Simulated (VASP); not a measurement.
VASP inputs for Al$_{2}$Os (strained database structure)

INCAR

```
GGA = PE
LASPH = .TRUE.
EDIFF = 1E-7
LELF = .TRUE.
NELM = 120
LREAL = .FALSE.
ISMEAR = -1
PREC = Accurate
NBANDS = 14
LWAVE = .FALSE.
LCHARG = .TRUE.
ENCUT = 520
NSW = 0
ISIF = 2
IBRION = -1
SIGMA = 0.02
```

KPOINTS

```
KPOINTS created by Atomic Simulation Environment
0
Gamma
12 12 12
0 0 0
```

KPOINTS_OPT

```
special points
12
Reciprocal
0.0000000000 0.0000000000 0.0000000000 1
0.0000000000 0.0000000000 0.5000000000 1
0.2500000000 0.2500000000 0.2500000000 1
0.0000000000 0.5000000000 0.0000000000 1
0.5000000000 0.5000000000 -0.5000000000 1
0.2860998139 0.7139001861 -0.2860998139 1
-0.2860998139 0.2860998139 0.2860998139 1
-0.0721996278 0.0721996278 0.5000000000 1
0.5000000000 0.5000000000 -0.0721996278 1
0.1750000000 0.3250000000 0.1750000000 1
0.0000000000 0.0000000000 0.2213540000 1
0.1953120000 -0.1953130000 -0.5000000000 1
```

POSCAR

```
Al Os
 1.0000000000000000
    -1.5103336838999999    1.5103336838999999    3.9745725711000000
     1.5103336838999999   -1.5103336838999999    3.9745725711000000
     1.5103336838999999    1.5103336838999999   -3.9745725711000000
 Al  Os
   2   1
Cartesian
  0.0000000000000000 -0.0000000000000000  2.6738021354440318
  0.0000000000000001 -0.0000000000000001  5.2753430067559686
  0.0000000000000000  0.0000000000000000  0.0000000000000000
```

VASP ran with the recommended PBE PAW datasets (14 valence electrons in the cell).

Task: What does this run give?

Result: gap between bands v and c 0.34 eV; least direct gap 1.53 eV; pressure 40.9 GPa; largest force 0.14 eV/Å.

Band v is the last that the valence electrons fill when counted band by band, and c is the next. Levels in eV from the top of v:

| point | v−1 | v | c | c+1 |
| --- | --- | --- | --- | --- |
| Γ | -1.93 | -0.69 | 3.79 | 4.12 |
| X | -1.41 | -0.62 | 1.27 | 2.64 |
| P | -2.03 | -0.60 | 1.27 | 2.18 |
| N | -3.00 | -1.48 | 1.48 | 4.05 |
| M | -1.58 | -0.63 | 3.04 | 3.04 |
| S | -2.74 | -1.42 | 1.02 | 3.22 |
| S_0 | -2.74 | -1.42 | 1.02 | 3.22 |
| R | -1.47 | -1.32 | 0.94 | 2.92 |

Cost: the PBE single point behind this (3 atoms in its input) took 2.1 min (wall time) on one MPI rank of Intel Xeon Platinum 8488C. Command: `mpirun -np 1 vasp_std`. The host was shared, so the time is rough.
